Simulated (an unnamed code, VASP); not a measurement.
# HfO2: VASP beside the unnamed code, part 3 of 3

One calculation is typed for both programs; each brings its own data sets. How far apart do they land? The cell is taken from a series of runs on this material, whose earlier steps may have relaxed, scaled, displaced or heated it; both programs get it as it stands.

VASP 6.6.1 and the unnamed code.

So far: The starting structure; the unnamed code: zone-centre phonons, LDA; VASP: zone-centre phonons, LDA.

### Step 3. VASP: zone-centre phonons, LDA (continued)

Level of this step: LDA; plane waves and PAW (O, Hf_pv) (VASP).

Numbers of over 12 decimals in the logs are rounded to 6 here.

OUTCAR, selected parts (step 3):

```text
ion  position               nearest neighbor table
   1  0.250  0.250  0.250-   3 2.19   3 2.19   3 2.19   3 2.19
   2  0.750  0.750  0.750-   3 2.19   3 2.19   3 2.19   3 2.19
   3  0.000  0.000  0.000-   2 2.19   2 2.19   2 2.19   1 2.19   1 2.19   1 2.19   2 2.19   1 2.19

  LATTYP: Found a body centered tetragonal cell.
 ALAT       =     3.6074941475
 C/A-ratio  =     1.3762330406

 Subroutine GETGRP returns: Found 16 space group operations
 (whereof 16 operations were pure point group operations)

The static configuration has the point symmetry D_4h.

 Found     59 irreducible k-points:

   k-points           NKPTS =     59   k-points in BZ     NKDIM =     59   number of bands    NBANDS=     17

   dimension x,y,z NGX =    28 NGY =   28 NGZ =   30
   dimension x,y,z NGXF=    56 NGYF=   56 NGZF=   60

   ENCUT  =  600.0 eV  44.10 Ry    6.64 a.u.   7.11  7.11  7.21*2*pi/ulx,y,z

   NELECT =      22.0000    total number of electrons

 k-points in reciprocal lattice and weights: Automatic mesh
   0.00000000  0.00000000  0.00000000       0.002
   0.12500000  0.00000000  0.00000000       0.016
   0.25000000  0.00000000  0.00000000       0.016
   0.37500000 -0.00000000  0.00000000       0.016
   0.50000000  0.00000000  0.00000000       0.008
   0.12500000  0.12500000  0.00000000       0.004
   0.25000000  0.12500000  0.00000000       0.016
   0.37500000  0.12500000  0.00000000       0.016
   0.50000000  0.12500000  0.00000000       0.016
[...]
-0.37500000  0.12500000  0.50000000       0.008
  -0.25000000  0.25000000  0.50000000       0.004

 average (electrostatic) potential at core
       1 -70.5867       2 -70.5867       3 -37.5931

  Total       -3.2536485     -3.2536485     -0.6500048      0.0000000      0.0000000     -0.0000000
  in kB     -161.3623933   -161.3623933    -32.2365285      0.0000000      0.0000000     -0.0000000
  external PRESSURE =    -118.3204384 kB  Pullay stress =       0.0000000 kB

  energy-cutoff  :      600.00
  volume of cell :       32.31
      direct lattice vectors                 reciprocal lattice vectors
     0.000000000  2.550883575  2.482376320    -0.196010514  0.196010514  0.201419904
     2.550883575  0.000000000  2.482376320     0.196010514 -0.196010514  0.201419904
     2.550883575  2.550883575  0.000000000     0.196010514  0.196010514 -0.201419904

 POSITION                                       TOTAL-FORCE (eV/Angst)
 -----------------------------------------------------------------------------------
      1.27544      1.27544      1.24119        -0.000000     -0.000000     -0.000000
      3.82633      3.82633      3.72356         0.000000      0.000000      0.000000
      0.00000      0.00000      0.00000        -0.000000     -0.000000     -0.000000
 -----------------------------------------------------------------------------------
    total drift:                                0.000000      0.000000      0.000000

 MACROSCOPIC STATIC DIELECTRIC TENSOR (including local field effects in DFT)
 ------------------------------------------------------
           5.430961     0.000000    -0.000000
           0.000000     5.430961    -0.000000
          -0.000000    -0.000000     5.245046
 ------------------------------------------------------

 PIEZOELECTRIC TENSOR (including local field effects)  for field in x, y, z        (C/m^2)
          XX          YY          ZZ          XY          YZ          ZX
  --------------------------------------------------------------------------------
  x     0.00000     0.00000     0.00000     0.00000     0.00000     0.00000
  y     0.00000     0.00000     0.00000     0.00000     0.00000     0.00000
  z     0.00000     0.00000     0.00000     0.00000     0.00000     0.00000

 BORN EFFECTIVE CHARGES (including local field effects) (in |e|, cummulative output)
 ---------------------------------------------------------------------------------
 ion    1
    1    -2.80079     0.00000     0.00000
    2     0.00000    -2.80079     0.00000
    3     0.00000     0.00000    -2.70950
 ion    2
    1    -2.80079     0.00000     0.00000
    2     0.00000    -2.80079     0.00000
    3     0.00000     0.00000    -2.70950
 ion    3
    1     5.60159     0.00000     0.00000
    2     0.00000     5.60159     0.00000
    3     0.00000     0.00000     5.41901

 Eigenvectors and eigenvalues of the dynamical matrix
 ----------------------------------------------------

   1 f  =   17.892150 THz   112.419695 2PiTHz  596.817888 cm-1    73.995954 meV
             X         Y         Z           dx          dy          dz
      1.275442  1.275442  1.241188    -0.000000    0.000000   -0.707107
      3.826325  3.826325  3.723564    -0.000000    0.000000    0.707107
      0.000000  0.000000  0.000000     0.000000   -0.000000    0.000000

   2 f  =   16.437680 THz   103.280988 2PiTHz  548.301980 cm-1    67.980751 meV
             X         Y         Z           dx          dy          dz
      1.275442  1.275442  1.241188    -0.000244   -0.707107   -0.000000
      3.826325  3.826325  3.723564     0.000244    0.707107    0.000000
      0.000000  0.000000  0.000000     0.000000   -0.000000    0.000000

   3 f  =   16.437680 THz   103.280988 2PiTHz  548.301980 cm-1    67.980751 meV
             X         Y         Z           dx          dy          dz
      1.275442  1.275442  1.241188     0.707107   -0.000244    0.000000
      3.826325  3.826325  3.723564    -0.707107    0.000244   -0.000000
      0.000000  0.000000  0.000000    -0.000000    0.000000    0.000000

   4 f  =    6.436559 THz    40.442094 2PiTHz  214.700502 cm-1    26.619458 meV
             X         Y         Z           dx          dy          dz
      1.275442  1.275442  1.241188    -0.000000   -0.000000   -0.651313
      3.826325  3.826325  3.723564    -0.000000   -0.000000   -0.651313
      0.000000  0.000000  0.000000    -0.000000    0.000000    0.389337

   5 f  =    6.194997 THz    38.924312 2PiTHz  206.642847 cm-1    25.620436 meV
             X         Y         Z           dx          dy          dz
      1.275442  1.275442  1.241188    -0.650859   -0.010186    0.000000
      3.826325  3.826325  3.723564    -0.650859   -0.010186   -0.000000
      0.000000  0.000000  0.000000     0.390540    0.006112   -0.000000

   6 f  =    6.194997 THz    38.924312 2PiTHz  206.642847 cm-1    25.620436 meV
             X         Y         Z           dx          dy          dz
      1.275442  1.275442  1.241188    -0.010186    0.650859   -0.000000
      3.826325  3.826325  3.723564    -0.010186    0.650859   -0.000000
      0.000000  0.000000  0.000000     0.006112   -0.390540    0.000000

   7 f/i=    0.003971 THz     0.024952 2PiTHz    0.132466 cm-1     0.016424 meV
             X         Y         Z           dx          dy          dz
      1.275442  1.275442  1.241188    -0.000000   -0.000000    0.275303
      3.826325  3.826325  3.723564    -0.000000   -0.000000    0.275303
      0.000000  0.000000  0.000000    -0.000000   -0.000000    0.921095

   8 f/i=    0.004589 THz     0.028836 2PiTHz    0.153087 cm-1     0.018980 meV
             X         Y         Z           dx          dy          dz
      1.275442  1.275442  1.241188     0.001860    0.276181    0.000000
      3.826325  3.826325  3.723564     0.001860    0.276181    0.000000
      0.000000  0.000000  0.000000     0.006199    0.920545    0.000000

   9 f/i=    0.004589 THz     0.028836 2PiTHz    0.153087 cm-1     0.018980 meV
             X         Y         Z           dx          dy          dz
      1.275442  1.275442  1.241188    -0.276181    0.001860    0.000000
      3.826325  3.826325  3.723564    -0.276181    0.001860    0.000000
      0.000000  0.000000  0.000000    -0.920545    0.006199    0.000000

 MACROSCOPIC STATIC DIELECTRIC TENSOR IONIC CONTRIBUTION
 ------------------------------------------------------
          41.159871    -0.000000    -0.000000
          -0.000000    41.159871     0.000000
          -0.000000     0.000000    35.822567
 ------------------------------------------------------

 ELASTIC MODULI CONTR FROM IONIC RELAXATION (kBar)
 Direction    XX          YY          ZZ          XY          YZ          ZX
 --------------------------------------------------------------------------------
 XX           0.0000      0.0000      0.0000      0.0000      0.0000      0.0000
 YY           0.0000      0.0000      0.0000      0.0000      0.0000      0.0000
 ZZ           0.0000      0.0000      0.0000      0.0000      0.0000      0.0000
 XY           0.0000      0.0000      0.0000   -211.4404      0.0000     -0.0000
 YZ           0.0000      0.0000      0.0000      0.0000   -212.1214     -0.0000
 ZX           0.0000      0.0000      0.0000     -0.0000     -0.0000   -201.5175
 --------------------------------------------------------------------------------

 PIEZOELECTRIC TENSOR IONIC CONTR  for field in x, y, z        (C/m^2)
          XX          YY          ZZ          XY          YZ          ZX
  --------------------------------------------------------------------------------
  x     0.00000     0.00000     0.00000    -0.00000    -0.00000    -0.00000
  y     0.00000     0.00000     0.00000    -0.00000    -0.00000    -0.00000
  z     0.00000     0.00000     0.00000     0.00000    -0.00000     0.00000
```

### Step 4. Side by side

Known differences besides the potentials themselves: the two LDA forms differ slightly; fixed occupations in the unnamed code, narrow Gaussian smearing in VASP; the data sets hold 38 valence electrons in the unnamed code (on its PAW soft_1 files) and 22 in VASP; the cutoff is 420 eV in the unnamed code and 600 eV in VASP; VASP's log shows a relativistic correction to its local exchange, the unnamed code's none; VASP's log repeats an internal error in its field response. Total energies have different zeros and are not compared.

Compared:

| quantity | unnamed code | VASP | difference |
| --- | --- | --- | --- |
| ε∞ xx | 5.48 | 5.43 | +0.90 % |
| ε∞ yy | 5.48 | 5.43 | +0.90 % |
| ε∞ zz | 5.29 | 5.25 | +0.87 % |
| Born charge of O1 (mean of the diagonal) (e) | -2.79 | -2.77 | -0.02 |
| Born charge of Hf3 (mean of the diagonal) (e) | 5.58 | 5.54 | +0.04 |
| optical mode 1 to 2 (cm⁻¹) | 210.7 | 206.6 | +1.95 % |
| optical mode 3 (cm⁻¹) | 217.7 | 214.7 | +1.40 % |
| optical mode 4 to 5 (cm⁻¹) | 551.3 | 548.3 | +0.54 % |
| optical mode 6 (cm⁻¹) | 598.9 | 596.8 | +0.34 % |

Modes are paired by rising frequency, not by their patterns, so a pair may set unlike modes beside each other; they are those without the splitting of longitudinal modes.

### Step 5. Outcome

- r.m.s. difference of the optical zone-centre modes, each program's sorted by frequency (zone-centre phonons, LDA): 3.2 cm⁻¹
- difference in optical mode 1 to 2 (zone-centre phonons, LDA): +2.0 %

In words: The r.m.s. difference of the optical zone-centre modes, each program's sorted by frequency is 3.2 cm⁻¹ (zone-centre phonons, LDA). The data sets hold unlike numbers of valence electrons (38 in the unnamed code and 22 in VASP), so part of the differences may come from the potentials. Among the rows given in per cent, the largest difference of the zone-centre phonons, LDA pair is in optical mode 1 to 2, +2.0 %. How closely two codes agree says nothing of how well the functional describes the real material.

Run times and hardware (LDA, HfO2, 3 atoms, k-mesh 8×8×8), on shared hosts:

| program | run | cutoff | hardware | wall time |
| --- | --- | --- | --- | --- |
| VASP | DFPT phonons and dielectric response | 600 eV | 2 MPI ranks of Intel Xeon 6975P-C (Granite Rapids) | not given |
| unnamed code | DFPT phonons | 420 eV | 8 threads of Arm Neoverse N1 | 47 s |

[Lines on the potential files, build, host, timing and source positions are cut from VASP's logs without a mark.]

[Logs are printed without paths, hosts, clocks, repeated set-up lines and the standing remarks that a program may print on its own settings, such as how far it seeks lower states.]

[Hosts, paths, dates, database ids (printed as entryN), source tags and the programs' standing remarks are cut or masked in the printed files.]

[VASP runs that did not converge can be left out without a line of their own.]
